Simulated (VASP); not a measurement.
A run of VASP 6.6.1:

INCAR

```
SYSTEM = BiF3
PREC = Accurate
ENCUT = 520
EDIFF = 1E-7
ISMEAR = 0
SIGMA = 0.05
LREAL = .FALSE.
LASPH = .TRUE.
NELM = 100
ALGO = Fast
ISIF = 2
LWAVE = .FALSE.
LCHARG = .FALSE.
GGA = PE
IVDW = 12
NBANDS = 46
```

Contents of KPOINTS:

```
Automatic mesh
0
G
  6 6 4
  0 0 0
```

File POSCAR:

```
BiF3
1.0
    4.1114398454      0.0000000000      0.0000000000
   -2.0557199227      3.5606113522      0.0000000000
    0.0000000000      0.0000000000      7.1971956083
Bi F
2 6
Direct
    0.3333333333      0.6666666667      0.2567489376
    0.6666666667      0.3333333333      0.7432510624
    0.0000000000      0.0000000000      0.7618553237
    0.0000000000      0.0000000000      0.2381446763
    0.6666666667      0.3333333333      0.0604569581
    0.6666666667      0.3333333333      0.4048072901
    0.3333333333      0.6666666667      0.5951927099
    0.3333333333      0.6666666667      0.9395430419
```

Potentials or basis: VASP PAW PBE potentials, release 64 (Bi_d, F).

Run with:

```console
$ cat potpaw_PBE.64/Bi_d/POTCAR potpaw_PBE.64/F/POTCAR > POTCAR
$ mpirun -np 1 vasp_std > vasp.out
```

Hardware: 1 thread of Intel(R) Xeon(R) Platinum 8259CL CPU @ 2.50GHz (Skylake/Cascade Lake), on a shared host.

Problem. Estimate the wall time of this run.

Solution. Wall time 2.1 min on 1 thread of Intel(R) Xeon(R) Platinum 8259CL CPU @ 2.50GHz (Skylake/Cascade Lake), on a shared host, peak memory 0.28 GiB. Counts: scf iterations 18, k points 24.
